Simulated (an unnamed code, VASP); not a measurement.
## K2Te: VASP beside the unnamed code

Wanted: the spread between two codes on one cell, functional and k mesh. The cell is taken from a series of runs on this material, whose earlier steps may have relaxed, scaled, displaced or heated it; both programs get it as it stands.

Calculated with the unnamed code; plane waves, with VASP 6.6.1 beside it; LDA.

### Step 1. Starting point

Symmetry: Fm-3m, No. 225, cubic system. The conventional cell has a = 7.873 Å, b = 7.873 Å, c = 7.873 Å, α = 90.00°, β = 90.00°, γ = 90.00°. Nearest to K lie 4 Te at 3.41 Å. Nearest to Te lie 8 K at 3.41 Å. Farther neighbours and most contacts between anions are not listed.

### Step 2. VASP: zone-centre phonons, LDA

Second derivatives magnify differences that forces hide, and they need a tight electronic threshold.

Lines of VASP's logs that name or quote its potential files are left out.

File INCAR:

```
SYSTEM = K2Te
PREC = Accurate
ENCUT = 500
EDIFF = 1E-08
NELM = 120
ISMEAR = 0
SIGMA = 0.01
LREAL = .FALSE.
ALGO = Normal
GGA = CA
NBANDS = 18
LORBIT = 11
LWAVE = .FALSE.
LCHARG = .FALSE.
ISIF = 2
IBRION = 8
LEPSILON = .TRUE.
LASPH = .TRUE.
GGA_COMPAT = .FALSE.
EFERMI = MIDGAP
KPAR = 2
```

File POSCAR:

```
K2Te
1.0
    0.0000000000      3.9367222280      3.9367222280
    3.9367222280      0.0000000000      3.9367222280
    3.9367222280      3.9367222280      0.0000000000
K Te
2 1
Direct
    0.2500000000      0.2500000000      0.2500000000
    0.7500000000      0.7500000000      0.7500000000
    0.0000000000      0.0000000000      0.0000000000
```

File KPOINTS:

```
Automatic mesh
0
Gamma
6 6 6
0 0 0
```

The projector-augmented-wave data sets are K_sv and Te (LDA family, release 64).

Launch:

```
> mpirun -np 2 vasp_std
```

Numbers of over 12 decimals in the logs are rounded to 6 here.

The log of the run:

```text
[banner, memory and clock lines left out]
running    2 mpi-ranks, on    1 nodes
 distrk:  each k-point on    1 cores,    2 groups
 distr:  one band on    1 cores,    1 groups

 POSCAR found type information on POSCAR K Te
 POSCAR found :  2 types and       3 ions
 LDA part: xc-table for (Slater(with rela. corr.)+CA(PZ))
 , standard interpolation
 POSCAR, INCAR and KPOINTS ok, starting setup
 FFT: planning ... GRIDC
 FFT: planning ... GRID_SOFT
 FFT: planning ... GRID
 WAVECAR not read
 entering main loop
       N       E                     dE             d eps       ncg     rms          rms(c)
DAV:   1     0.156921460909E+03    0.15692E+03   -0.10309E+04   576   0.108E+03
DAV:   2     0.343649679438E+01   -0.15348E+03   -0.15057E+03   604   0.324E+02
DAV:   3    -0.942734444491E+01   -0.12864E+02   -0.12825E+02  1030   0.726E+01
DAV:   4    -0.988983880069E+01   -0.46249E+00   -0.46220E+00   832   0.121E+01
DAV:   5    -0.990692526916E+01   -0.17086E-01   -0.17085E-01   908   0.172E+00    0.570E+00
DAV:   6    -0.935100456987E+01    0.55592E+00   -0.11322E+00   620   0.340E+00    0.444E+00
DAV:   7    -0.925015154978E+01    0.10085E+00   -0.71964E-01   734   0.246E+00    0.226E+00
DAV:   8    -0.925482165407E+01   -0.46701E-02   -0.12454E-01   666   0.166E+00    0.517E-01
DAV:   9    -0.925150733696E+01    0.33143E-02   -0.18650E-02   732   0.520E-01    0.169E-01
DAV:  10    -0.925214927788E+01   -0.64194E-03   -0.14433E-03   804   0.157E-01    0.568E-02
DAV:  11    -0.925226560694E+01   -0.11633E-03   -0.40390E-04   700   0.754E-02    0.498E-02
DAV:  12    -0.925226757829E+01   -0.19713E-05   -0.30559E-05   898   0.259E-02    0.202E-02
DAV:  13    -0.925227291889E+01   -0.53406E-05   -0.62318E-06   650   0.105E-02    0.193E-03
DAV:  14    -0.925227291861E+01    0.28308E-09   -0.61656E-07   930   0.446E-03    0.841E-04
DAV:  15    -0.925227292842E+01   -0.98084E-08   -0.29765E-08   610   0.947E-04
   1 F= -.92522729E+01 E0= -.92522729E+01  d E =0.000000E+00
 Linear response reoptimize wavefunctions to high precision
DAV:   1    -0.925227292930E+01   -0.88653E-09   -0.22890E-09   756   0.349E-04
DAV:   2    -0.925227292933E+01   -0.29559E-10   -0.39508E-10   438   0.114E-04
 Linear response G [H, r] |phi>, progress :
  Direction:   1
       N       E                     dE             d eps       ncg     rms
RMM:   1    -0.825716449227E+02   -0.82572E+02    0.73667E+02  1132   0.129E+02
RMM:   2    -0.838783925166E+02   -0.13067E+01   -0.21597E+01  1165   0.292E+01
RMM:   3    -0.847135356731E+02   -0.83514E+00   -0.61738E+00  1376   0.951E+00
RMM:   4    -0.848829954919E+02   -0.16946E+00   -0.18235E+00  1395   0.353E+00
RMM:   5    -0.849374591065E+02   -0.54464E-01   -0.63456E-01  1414   0.185E+00
RMM:   6    -0.849472921876E+02   -0.98331E-02   -0.17745E-01  1429   0.988E-01
RMM:   7    -0.849514923757E+02   -0.42002E-02   -0.51287E-02  1437   0.551E-01
RMM:   8    -0.849520089896E+02   -0.51661E-03    0.27819E-02  1434   0.310E-01
RMM:   9    -0.849524114600E+02   -0.40247E-03    0.10062E-02  1452   0.177E-01
RMM:  10    -0.849524851151E+02   -0.73655E-04    0.60193E-03  1430   0.101E-01
RMM:  11    -0.849525316621E+02   -0.46547E-04    0.41428E-03  1403   0.576E-02
RMM:  12    -0.849525429536E+02   -0.11291E-04    0.12750E-03  1356   0.345E-02
RMM:  13    -0.849525538245E+02   -0.10871E-04    0.24147E-04  1331   0.210E-02
RMM:  14    -0.849525752028E+02   -0.21378E-04   -0.30075E-05  1319   0.136E-02
RMM:  15    -0.849525769164E+02   -0.17136E-05   -0.37555E-06  1298   0.925E-03
RMM:  16    -0.849525750807E+02    0.18357E-05   -0.52444E-04  1294   0.686E-03
RMM:  17    -0.849525723241E+02    0.27566E-05   -0.36337E-04  1268   0.545E-03
RMM:  18    -0.849525718164E+02    0.50776E-06   -0.72112E-04  1265   0.464E-03
RMM:  19    -0.849525621538E+02    0.96626E-05   -0.63253E-04  1259   0.416E-03
RMM:  20    -0.849525811968E+02   -0.19043E-04   -0.94111E-04  1254   0.387E-03
RMM:  21    -0.849525729222E+02    0.82747E-05   -0.62202E-04  1242   0.369E-03
RMM:  22    -0.849525698326E+02    0.30896E-05   -0.68975E-04  1223   0.360E-03
RMM:  23    -0.849525695280E+02    0.30462E-06   -0.52217E-04  1216   0.354E-03
 Linear response G [H, r] |phi>, progress :
  Direction:   2
       N       E                     dE             d eps       ncg     rms
RMM:   1    -0.815822912226E+02   -0.81582E+02    0.74725E+02  1133   0.126E+02
RMM:   2    -0.836750276548E+02   -0.20927E+01   -0.20817E+01  1156   0.283E+01
RMM:   3    -0.845392524398E+02   -0.86422E+00   -0.64040E+00  1374   0.952E+00
RMM:   4    -0.847168284946E+02   -0.17758E+00   -0.20017E+00  1417   0.368E+00
RMM:   5    -0.847732112979E+02   -0.56383E-01   -0.67468E-01  1419   0.188E+00
RMM:   6    -0.847828967106E+02   -0.96854E-02   -0.20664E-01  1438   0.103E+00
RMM:   7    -0.847869447549E+02   -0.40480E-02   -0.26802E-02  1446   0.581E-01
RMM:   8    -0.847874986449E+02   -0.55389E-03    0.47208E-02  1441   0.332E-01
[...]
RMM:  19    -0.997064757268E+00    0.88784E-06   -0.23713E-05  1898   0.470E-04    0.208E-05
RMM:  20    -0.997065159638E+00   -0.40237E-06   -0.12430E-05  1616   0.358E-04    0.602E-05
RMM:  21    -0.997064661981E+00    0.49766E-06   -0.54012E-06  1596   0.296E-04    0.472E-05
RMM:  22    -0.997064377987E+00    0.28399E-06   -0.87536E-08  1558   0.257E-04    0.376E-05
[...]
change of polarisation eV/A/(eV/A) component  2 :     0.190     1.772    -0.070
 dielectric tensor                  component  2 :     0.282     3.628    -0.103
 Linear response to external field, progress :
  Direction:   3
       N       E                     dE             d eps       ncg     rms          rms(c)
RMM:   1    -0.996709021195E+00   -0.99671E+00   -0.23575E+00  2416   0.475E+00
RMM:   2    -0.108651901213E+01   -0.89810E-01   -0.19272E-01  2399   0.136E+00    0.289E+00
RMM:   3    -0.941826850990E+00    0.14469E+00   -0.20871E-01  1924   0.195E+00    0.144E+00
RMM:   4    -0.957781187871E+00   -0.15954E-01   -0.19438E-01  2088   0.180E+00    0.327E-01
RMM:   5    -0.989559017994E+00   -0.31778E-01   -0.45297E-02  2335   0.729E-01    0.646E-02
RMM:   6    -0.994913078145E+00   -0.53541E-02   -0.17101E-02  2562   0.340E-01    0.637E-02
RMM:   7    -0.996380401424E+00   -0.14673E-02   -0.67021E-03  2446   0.159E-01    0.563E-02
RMM:   8    -0.996500097931E+00   -0.11970E-03   -0.45048E-03  2551   0.872E-02    0.191E-02
RMM:   9    -0.997105336454E+00   -0.60524E-03   -0.25440E-03  2400   0.544E-02    0.448E-03
RMM:  10    -0.997180304655E+00   -0.74968E-04   -0.13555E-03  2692   0.297E-02    0.428E-03
RMM:  11    -0.997111041207E+00    0.69263E-04   -0.86725E-04  2619   0.173E-02    0.332E-03
RMM:  12    -0.997110483164E+00    0.55804E-06   -0.42048E-04  2760   0.999E-03    0.177E-03
RMM:  13    -0.997094835383E+00    0.15648E-04   -0.39281E-04  2615   0.599E-03    0.152E-03
RMM:  14    -0.997084246874E+00    0.10589E-04   -0.18698E-04  2665   0.354E-03    0.836E-04
RMM:  15    -0.997081735889E+00    0.25110E-05   -0.11831E-04  2668   0.216E-03    0.843E-04
RMM:  16    -0.997072216758E+00    0.95191E-05   -0.97090E-05  2259   0.150E-03    0.251E-04
RMM:  17    -0.997070624997E+00    0.15918E-05   -0.58423E-05  2250   0.942E-04    0.128E-04
RMM:  18    -0.997068622471E+00    0.20025E-05   -0.33682E-05  1948   0.630E-04    0.520E-05
RMM:  19    -0.997067378948E+00    0.12435E-05   -0.20945E-05  2019   0.471E-04    0.171E-05
RMM:  20    -0.997067494741E+00   -0.11579E-06   -0.12484E-05  1597   0.343E-04    0.196E-05
RMM:  21    -0.997067165830E+00    0.32891E-06   -0.51155E-06  1558   0.282E-04    0.184E-05
RMM:  22    -0.997066957261E+00    0.20857E-06   -0.60486E-07  1529   0.246E-04    0.892E-06
 change of polarisation eV/A/(eV/A) component  3 :     0.031     0.068     1.772
 dielectric tensor                  component  3 :     0.046     0.101     3.628
 Linear response DOF=           2
 Linear response progress:
  Degree of freedom:   1/  2
       N       E                     dE             d eps       ncg     rms          rms(c)
RMM:   1    -0.319980045429E+00   -0.31998E+00    0.26247E-01  2381   0.455E+00
RMM:   2    -0.312997726469E+00    0.69823E-02   -0.44315E-02  3118   0.122E+00    0.724E-02
RMM:   3    -0.314725719841E+00   -0.17280E-02   -0.45212E-03  3616   0.332E-01    0.449E-02
RMM:   4    -0.314826124067E+00   -0.10040E-03   -0.24283E-04  3946   0.685E-02    0.237E-02
RMM:   5    -0.314866261707E+00   -0.40138E-04   -0.34527E-05  3937   0.267E-02    0.273E-03
RMM:   6    -0.314859173215E+00    0.70885E-05   -0.87751E-06  4167   0.119E-02    0.219E-03
RMM:   7    -0.314854746885E+00    0.44263E-05   -0.24000E-06  4213   0.521E-03    0.110E-03
RMM:   8    -0.314849550600E+00    0.51963E-05   -0.68387E-07  4109   0.253E-03    0.264E-04
RMM:   9    -0.314850716994E+00   -0.11664E-05    0.21427E-07  4215   0.139E-03    0.241E-04
RMM:  10    -0.314849572376E+00    0.11446E-05   -0.44867E-07  4337   0.803E-04    0.656E-05
RMM:  11    -0.314849207901E+00    0.36448E-06    0.67214E-07  4275   0.487E-04    0.439E-05
RMM:  12    -0.314849371153E+00   -0.16325E-06   -0.14889E-07  4191   0.334E-04    0.252E-05
RMM:  13    -0.314849262219E+00    0.10893E-06    0.12835E-07  4247   0.241E-04    0.141E-05
RMM:  14    -0.314849186625E+00    0.75595E-07   -0.41181E-08  4288   0.185E-04    0.863E-06
RMM:  15    -0.314849251142E+00   -0.64518E-07    0.79590E-08  3942   0.152E-04    0.112E-05
RMM:  16    -0.314849221231E+00    0.29911E-07   -0.45610E-08  4055   0.130E-04    0.853E-06
RMM:  17    -0.314849204482E+00    0.16749E-07    0.29204E-08  3995   0.115E-04    0.640E-06
RMM:  18    -0.314849164271E+00    0.40211E-07   -0.60879E-09  3956   0.107E-04    0.152E-06
RMM:  19    -0.314849178943E+00   -0.14672E-07    0.16197E-08  3847   0.999E-05    0.345E-06
RMM:  20    -0.314849169024E+00    0.99187E-08   -0.85323E-09  3776   0.959E-05    0.178E-06
 first order change of Fermi-energy  -0.35544E-06
 force on displaced ion       1 direction 1 :  -1.704  -0.000  -0.000
 Born effective charge ion    1 direction 1 :   0.920   0.000   0.000
 Linear response progress:
  Degree of freedom:   2/  2
       N       E                     dE             d eps       ncg     rms          rms(c)
RMM:   1    -0.561247266214E-01   -0.56125E-01    0.47507E-02  2309   0.664E-01
RMM:   2    -0.549395963565E-01    0.11851E-02   -0.40539E-03  2114   0.221E-01    0.107E-01
RMM:   3    -0.551318260943E-01   -0.19223E-03   -0.47507E-04  2101   0.829E-02    0.648E-02
RMM:   4    -0.553600125478E-01   -0.22819E-03   -0.10987E-04  2074   0.401E-02    0.215E-02
RMM:   5    -0.554772078316E-01   -0.11720E-03   -0.28229E-05  2173   0.193E-02    0.602E-03
RMM:   6    -0.554679297289E-01    0.92781E-05   -0.56019E-06  2265   0.756E-03    0.237E-03
RMM:   7    -0.554750531075E-01   -0.71234E-05   -0.15132E-06  2417   0.352E-03    0.707E-04
RMM:   8    -0.554712244775E-01    0.38286E-05   -0.75416E-07  2562   0.155E-03    0.270E-04
RMM:   9    -0.554703437032E-01    0.88077E-06   -0.20531E-07  2625   0.726E-04    0.379E-04
RMM:  10    -0.554701484264E-01    0.19528E-06    0.38389E-06  2625   0.327E-04    0.160E-04
RMM:  11    -0.554701273529E-01    0.21074E-07   -0.60805E-07  2578   0.186E-04    0.680E-05
RMM:  12    -0.554700970753E-01    0.30278E-07    0.27027E-07  2685   0.107E-04    0.299E-05
RMM:  13    -0.554700796055E-01    0.17470E-07   -0.43909E-08  2776   0.692E-05    0.108E-05
RMM:  14    -0.554700531857E-01    0.26420E-07    0.81582E-08  2632   0.517E-05    0.269E-06
RMM:  15    -0.554700562655E-01   -0.30798E-08   -0.56497E-08  2596   0.439E-05    0.262E-06
 first order change of Fermi-energy  -0.75577E-05
 force on displaced ion       3 direction 1 :  -2.567   0.000   0.000
 Born effective charge ion    3 direction 1 :  -1.842   0.000   0.000
 Born effective charges drift removed
 Linear response finished
```

(Part 1 of 2 ends here.)

[Lines on the potential files, build, host, timing and source positions are cut from VASP's logs without a mark.]

[Logs are printed without paths, hosts, clocks, repeated set-up lines and the standing remarks that a program may print on its own settings, such as how far it seeks lower states.]

[Hosts, paths, dates, database ids (printed as entryN), source tags and the programs' standing remarks are cut or masked in the printed files.]

[VASP runs that did not converge can be left out without a line of their own.]
